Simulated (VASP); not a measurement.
YSn3: single point with r2SCAN

YSn3:

```xyz
4
Lattice="4.5952 0.0000 0.0000 0.0000 4.5952 0.0000 0.0000 0.0000 4.5952" Properties=species:S:1:pos:R:3 pbc="T T T"
Y     0.0000    0.0000    0.0000
Sn    0.0000    2.2976    2.2976
Sn    2.2976    0.0000    2.2976
Sn    2.2976    2.2976    0.0000
```

```json
{"Program": "VASP 6.6.1", "Task": "single point", "Functional": "r2SCAN", "Potentials or basis": "VASP PAW PBE potentials, release 64 (Y_sv, Sn_d)", "Cutoff": "520 eV", "k mesh": "5 × 5 × 5", "Occupations": "fermi-dirac, width 0.1 eV", "Spin": "no spin polarisation"}
```

| Item | Value |
| --- | --- |
| Pressure | 5.0 GPa |

Levels at points of the mesh, in eV from the Fermi level:
| k point | band 22 | band 23 | band 24 | band 25 | band 26 | band 27 | band 28 | band 29 | band 30 | band 31 |
| --- | --- | --- | --- | --- | --- | --- | --- | --- | --- | --- |
| (0.00, 0.00, 0.00) | -5.27 | -3.44 | -3.44 | -3.44 | 1.56 | 1.56 | 1.56 | 1.86 | 2.09 | 2.09 |

Run time: 98 s on 1 thread of Intel(R) Xeon(R) Platinum 8375C CPU @ 2.90GHz (Ice Lake), with other jobs on the host, peak memory 0.22 GiB.

Caveat: the PAW data sets were made with another functional, which shifts forces and pressure a little; spin-orbit coupling is left out, which moves the levels of the heavy elements.
